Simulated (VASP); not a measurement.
# LaTl (Pm-3m) in VASP: electric field gradients with LDA

Aim: the electric field gradients of LaTl with LDA.

Program: VASP 6.6.1. These are calculated values, not measurements. Logs are shortened: lines on timing, memory, paths and dates and some standing lists are left out, and cuts for length are marked.

## Step 1: The structure

Symmetry: Pm-3m, No. 221, cubic system. Conventional cell: a = 3.972 Å, b = 3.972 Å, c = 3.972 Å, α = 90.00°, β = 90.00°, γ = 90.00°. Around La (site symmetry m-3m) lie 8 Tl at 3.44 Å. Tl (site symmetry m-3m) is surrounded by 8 La at 3.44 Å.

The cell comes from a database or a generator and needn't be the stable form of this composition.

## Step 2: Electric field gradients, LDA

The input, INCAR:

```
SYSTEM = LaTl
ALGO = Fast ; EDIFF = 1E-8
ENCUT = 520 ; GGA = CA
ISIF = 2 ; ISMEAR = -1
LASPH = .TRUE. ; LCHARG = .FALSE.
LEFG = .TRUE. ; LREAL = .FALSE.
LWAVE = .FALSE. ; NBANDS = 19
NELM = 100 ; PREC = Accurate
SIGMA = 0.08
```

The input, KPOINTS:

```
k-points
0
G
  9 9 9
  0 0 0
```

The input, POSCAR:

```
LaTl
1.0
    3.9723779900      0.0000000000      0.0000000000
    0.0000000000      3.9723779900      0.0000000000
    0.0000000000      0.0000000000      3.9723779900
La Tl
1 1
Direct
    0.0000000000      0.0000000000      0.0000000000
    0.5000000000      0.5000000000      0.5000000000
```

Potentials or basis: VASP PAW LDA potentials, release 64 (La, Tl_d).

On the command line:

```bash
$ cat potpaw_LDA.64/La/POTCAR potpaw_LDA.64/Tl_d/POTCAR > POTCAR
$ mpirun -np 1 vasp_std > vasp.out
```

OUTCAR:

```text
SYSTEM = LaTl
   EDIFF = 1E-8
   ENCUT = 520
   GGA = CA
   ISIF = 2
   ISMEAR = -1
   LASPH = .TRUE.
   LREAL = .FALSE.
   NELM = 100
   PREC = Accurate

 ion  position               nearest neighbor table
   1  0.000  0.000  0.000-   2 3.44   2 3.44   2 3.44   2 3.44   2 3.44   2 3.44   2 3.44   2 3.44

   2  0.500  0.500  0.500-   1 3.44   1 3.44   1 3.44   1 3.44   1 3.44   1 3.44   1 3.44   1 3.44

  LATTYP: Found a simple cubic cell.
 ALAT       =     3.9723779900

  Lattice vectors:

 A1 = (   3.9723779900,   0.0000000000,   0.0000000000)
 A2 = (   0.0000000000,   3.9723779900,   0.0000000000)
 A3 = (   0.0000000000,   0.0000000000,   3.9723779900)

Analysis of symmetry for initial positions (statically):
=====================================================================
 Subroutine PRICEL returns:
 Original cell was already a primitive cell.

 Routine SETGRP: Setting up the symmetry group for a
 simple cubic supercell.

 Subroutine GETGRP returns: Found 48 space group operations
 (whereof 48 operations were pure point group operations)
 out of a pool of 48 trial point group operations.

The static configuration has the point symmetry O_h .

Analysis of symmetry for dynamics (positions and initial velocities):
=====================================================================
 Subroutine PRICEL returns:
 Original cell was already a primitive cell.

 Routine SETGRP: Setting up the symmetry group for a
 simple cubic supercell.

 Subroutine GETGRP returns: Found 48 space group operations
 (whereof 48 operations were pure point group operations)
 out of a pool of 48 trial point group operations.

The dynamic configuration has the point symmetry O_h .

 Subroutine INISYM returns: Found 48 space group operations
 (whereof 48 operations are pure point group operations),
 and found     1 'primitive' translations

----------------------------------------------------------------------------------------

                                     Primitive cell

  volume of cell :      62.6833

  direct lattice vectors                    reciprocal lattice vectors
     3.972377990  0.000000000  0.000000000     0.251738380  0.000000000  0.000000000
     0.000000000  3.972377990  0.000000000     0.000000000  0.251738380  0.000000000
     0.000000000  0.000000000  3.972377990     0.000000000  0.000000000  0.251738380

  length of vectors
     3.972377990  3.972377990  3.972377990     0.251738380  0.251738380  0.251738380

  position of ions in fractional coordinates (direct lattice)
     0.000000000  0.000000000  0.000000000
     0.500000000  0.500000000  0.500000000

  ion indices of the primitive-cell ions
   primitive index   ion index
                 1           1
                 2           2

----------------------------------------------------------------------------------------

 KPOINTS: k-points

Automatic generation of k-mesh.
 Grid dimensions read from file:
 generate k-points for:    9    9    9

 Generating k-lattice:

  Cartesian coordinates                     Fractional coordinates (reciprocal lattice)
     0.027970931  0.000000000  0.000000000     0.111111111  0.000000000  0.000000000
     0.000000000  0.027970931  0.000000000     0.000000000  0.111111111  0.000000000
     0.000000000  0.000000000  0.027970931     0.000000000  0.000000000  0.111111111

  Length of vectors
     0.027970931  0.027970931  0.027970931

  Shift w.r.t. Gamma in fractional coordinates (k-lattice)
     0.000000000  0.000000000  0.000000000

 Subroutine IBZKPT returns following result:
 ===========================================

 Found     35 irreducible k-points:

 Following reciprocal coordinates:
            Coordinates               Weight
  0.000000  0.000000  0.000000      1.000000
  0.111111  0.000000  0.000000      6.000000
  0.222222  0.000000  0.000000      6.000000
  0.333333  0.000000  0.000000      6.000000
  0.444444  0.000000  0.000000      6.000000
  0.111111  0.111111  0.000000     12.000000
[... 16 lines left out ...]
  0.333333  0.333333  0.111111     24.000000
  0.444444  0.333333  0.111111     48.000000
 [... further k-points ...]
   k-points           NKPTS =     35   k-points in BZ     NKDIM =     35   number of bands    NBANDS=     19
   number of dos      NEDOS =    301   number of ions     NIONS =      2
   total plane-waves  NPLWV =  27000
   dimension x,y,z NGX =    30 NGY =   30 NGZ =   30
   dimension x,y,z NGXF=    60 NGYF=   60 NGZF=   60
   ions per type =               1   1
   NGX,Y,Z   is equivalent  to a cutoff of  12.56, 12.56, 12.56 a.u.
   NGXF,Y,Z  is equivalent  to a cutoff of  25.11, 25.11, 25.11 a.u.
 SYSTEM =  LaTl
   PREC   = accura    normal or accurate (medium, high low for compatibility)
   ISTART =      0    job   : 0-new  1-cont  2-samecut
   ICHARG =      2    charge: 1-file 2-atom 10-const
   ISPIN  =      1    spin polarized calculation?
   LNONCOLLINEAR =      F non collinear calculations
   LSORBIT =      F    spin-orbit coupling
   LASPH  =      T    aspherical Exc in radial PAW
   ENCUT  =  520.0 eV  38.22 Ry    6.18 a.u.   7.39  7.39  7.39*2*pi/ulx,y,z
   NELM   =    100;   NELMIN=  2; NELMDL= -5     # of ELM steps
   EDIFF  = 0.1E-07   stopping-criterion for ELM
   LREAL  =      F    real-space projection
   EDIFFG = 0.1E-06   stopping-criterion for IOM
   NSW    =      0    number of steps for IOM
   IBRION =     -1    ionic relax: 0-MD 1-quasi-New 2-CG
   NFREE  =      0    steps in history (QN), initial steepest desc. (CG)
   ISIF   =      2    stress and relaxation
   ISYM   =      2    0-nonsym 1-usesym 2-fastsym
   POTIM  = 0.5000    time-step for ionic-motion
   TEBEG  =    0.0;   TEEND  =   0.0 temperature during run
   PSTRESS=    0.0 pullay stress
   NELECT =      24.0000    total number of electrons
   NUPDOWN=      -1.0000    fix difference up-down
   EMIN   =  10.00;   EMAX   =-10.00  energy-range for DOS
   EFERMI =   0.00;   METHOD = LEGACY
   ISMEAR =    -1;   SIGMA  =   0.08  broadening in eV -4-tet -1-fermi 0-gaus
   EFERMI_NEDOS =   21; number of points for ismear=-14 and -15
   IALGO  =     68    algorithm
   IMIX   =      4    mixing-type and parameters
     AMIX     =   0.40;   BMIX     =  1.00
     AMIX_MAG =   1.60;   BMIX_MAG =  1.00
  volume/ion in A,a.u.               =      31.34       211.50
  Fermi-wavevector in a.u.,A,eV,Ry     =   1.188761  2.246433 19.227121  1.413154
  Thomas-Fermi vector in A             =   2.324884
   LORBIT       =      0    0 simple, 1 ext, 2 COOP (PROOUT), +10 PAW based schemes
   GGA     = CA    functional components
   LHFCALC =     F    Hartree Fock is set to
   AEXX    =    0.0000 exact exchange contribution
   IVDW    =     0    specifies the selected vdW correction
   LEPSILON=     F    determine dielectric tensor
   LRPA    =     F    only Hartree local field effects (RPA)
 non-spin polarized calculation
 RMM-DIIS sequential band-by-band and
  energy-cutoff  :      520.00
  volume of cell :       62.68
 maximum number of plane-waves:      1743
 NGX is ok and might be reduce to    30
   NGX = 15   NGY = 15   NGZ = 15

 number of electron      24.0000003 magnetization

 Free energy of the ion-electron system (eV)
  ---------------------------------------------------
  ext. energy  EPLUGINS =         0.00000000
  ---------------------------------------------------
  free energy    TOTEN  =        -9.44892436 eV

  energy without entropy =       -9.41292416  energy(sigma->0) =       -9.43092426

 E-fermi :   7.5955     XC(G=0): -10.3019

 val. band max:        7.5824510782   @ k =   0.3333   0.3333   0.3333
 cond. band min:       7.6695801980   @ k =   0.4444   0.1111   0.0000
 fundamental gap:      0.0871291198
 Fermi energy:         7.5955097922

 k-point     1 :       0.0000    0.0000    0.0000
  band No.  band energies     occupation
      1     -25.3286      2.00000
      2      -8.8573      2.00000
      3      -8.8573      2.00000
      4      -8.8573      2.00000
      5      -3.7865      2.00000
      6      -3.7865      2.00000
[... 11 lines left out ...]
     18       9.0479      0.00000
     19       9.2160      0.00000

 k-point     2 :       0.1111    0.0000    0.0000
  band No.  band energies     occupation
      1     -25.3244      2.00000
      2      -8.9271      2.00000
      3      -8.8543      2.00000
      4      -8.8543      2.00000
      5      -3.7835      2.00000
      6      -3.7616      2.00000
[... 11 lines left out ...]
     18       9.0559      0.00000
     19       9.2152      0.00000

 k-point     3 :       0.2222    0.0000    0.0000
  band No.  band energies     occupation
      1     -25.3138      2.00000
      2      -9.0973      2.00000
      3      -8.8467      2.00000
      4      -8.8467      2.00000
      5      -3.7759      2.00000
      6      -3.6990      2.00000
[... 11 lines left out ...]
     18       9.0789      0.00000
     19       9.2131      0.00000

 k-point     4 :       0.3333    0.0000    0.0000
  band No.  band energies     occupation
      1     -25.3017      2.00000
      2      -9.2805      2.00000
      3      -8.8381      2.00000
      4      -8.8381      2.00000
      5      -3.7672      2.00000
      6      -3.6484      2.00000
[... 11 lines left out ...]
     18       9.1061      0.00000
     19       9.2107      0.00000

 k-point     5 :       0.4444    0.0000    0.0000
  band No.  band energies     occupation
      1     -25.2938      2.00000
      2      -9.3950      2.00000
      3      -8.8325      2.00000
      4      -8.8325      2.00000
      5      -3.7615      2.00000
      6      -3.6458      2.00000
[... 11 lines left out ...]
     18       9.1238      0.00000
     19       9.3377      0.00000
[... 334 lines left out ...]
      2      -9.2296      2.00000
      3      -9.0336      2.00000
      4      -8.8727      2.00000
      5      -3.7119      2.00000
      6      -3.7022      2.00000
[... 11 lines left out ...]
     18       9.1836      0.00000
     19       9.2385      0.00000

 k-point    22 :       0.4444    0.2222    0.1111
  band No.  band energies     occupation
      1     -25.2763      2.00000
      2      -9.3337      2.00000
      3      -9.0198      2.00000
      4      -8.8615      2.00000
      5      -3.7272      2.00000
      6      -3.6999      2.00000
[... 11 lines left out ...]
     18       9.1881      0.00000
     19       9.2955      0.00000

 k-point    23 :       0.3333    0.3333    0.1111
  band No.  band energies     occupation
      1     -25.2726      2.00000
      2      -9.2104      2.00000
      3      -9.1780      2.00000
      4      -8.8529      2.00000
      5      -3.7354      2.00000
      6      -3.7034      2.00000
[... 11 lines left out ...]
     18       9.2375      0.00000
     19       9.2763      0.00000

 k-point    24 :       0.4444    0.3333    0.1111
  band No.  band energies     occupation
      1     -25.2652      2.00000
      2      -9.2948      2.00000
      3      -9.1719      2.00000
      4      -8.8397      2.00000
      5      -3.7547      2.00000
      6      -3.7052      2.00000
[... 11 lines left out ...]
     18       9.2505      0.00000
     19       9.3089      0.00000

 [... further k-points ...]

------------------------ aborting loop because EDIFF is reached ----------------------------------------

  FORCE on cell =-STRESS in cart. coord.  units (eV):
  Direction    XX          YY          ZZ          XY          YZ          ZX
  --------------------------------------------------------------------------------------
  -------------------------------------------------------------------------------------
  Total       -1.4092050     -1.4092050     -1.4092050     -0.0000000     -0.0000000      0.0000000
  in kB      -36.0191153    -36.0191153    -36.0191153     -0.0000000     -0.0000000      0.0000000
  external PRESSURE =     -36.0191153 kB  Pullay stress =       0.0000000 kB

 VOLUME and BASIS-vectors are now :
 -----------------------------------------------------------------------------
  energy-cutoff  :      520.00
  volume of cell :       62.68
      direct lattice vectors                 reciprocal lattice vectors
     3.972377990  0.000000000  0.000000000     0.251738380  0.000000000  0.000000000
     0.000000000  3.972377990  0.000000000     0.000000000  0.251738380  0.000000000
     0.000000000  0.000000000  3.972377990     0.000000000  0.000000000  0.251738380

 POSITION                                       TOTAL-FORCE (eV/Angst)
 -----------------------------------------------------------------------------------
      0.00000      0.00000      0.00000         0.000000      0.000000      0.000000
      1.98619      1.98619      1.98619         0.000000      0.000000      0.000000
 -----------------------------------------------------------------------------------
    total drift:                                0.000000      0.000000      0.000000

  FREE ENERGIE OF THE ION-ELECTRON SYSTEM (eV)
  ---------------------------------------------------
  free  energy   TOTEN  =        -9.4489243644 eV

  energy  without entropy=       -9.4129241580  energy(sigma->0) =       -9.43092426

 Electric field gradients (V/A^2)
---------------------------------------------------------------------
 ion       V_xx      V_yy      V_zz      V_xy      V_xz      V_yz
---------------------------------------------------------------------
   1      -0.000     0.000    -0.000    -0.000    -0.000     0.000
   2       0.000     0.000     0.000    -0.000     0.000     0.000
---------------------------------------------------------------------

 Electric field gradients after diagonalization (V/A^2)
 (convention: |V_zz| > |V_xx| > |V_yy|)
----------------------------------------------------------------------
 ion       V_xx      V_yy      V_zz     asymmetry (V_yy - V_xx)/ V_zz
----------------------------------------------------------------------
   1       0.000    -0.000    -0.000       0.484
   2       0.000     0.000     0.000      -0.266
----------------------------------------------------------------------

           NMR quadrupolar parameters

 Cq : quadrupolar parameter    Cq=e*Q*V_zz/h
 eta: asymmetry parameters     (V_yy - V_xx)/ V_zz
 Q  : nuclear electric quadrupole moment in mb (millibarn)
----------------------------------------------------------------------
 ion       Cq(MHz)       eta       Q (mb)
----------------------------------------------------------------------
   1      -0.000       0.484       1.000
   2       0.000      -0.266       1.000
----------------------------------------------------------------------
```

It took 82 s on 1 thread of Intel Xeon 6975P-C (Granite Rapids), shared host; peak memory 0.19 GiB.

What came out:

```yaml
Free_energy: -9.4489 eV
Pressure: -3.6 GPa
Band_gap_on_the_k_mesh: none (metal or under the smearing width)
```

Levels at points of the mesh, in eV from the Fermi level:
```tsv
k point	band 9	band 10	band 11	band 12	band 13	band 14	band 15	band 16
(0.00, 0.00, 0.00)	-11.25	-7.94	-0.27	-0.27	1.21	1.21	1.21	1.45
```

Electric field gradients, principal values (V/Å²):
| atom | Vxx | Vyy | Vzz |
| --- | --- | --- | --- |
| 1 La | 0.000 | 0.000 | 0.000 |
| 2 Tl | 0.000 | 0.000 | 0.000 |

Spin-orbit coupling is left out, which matters for the levels of La, Tl.
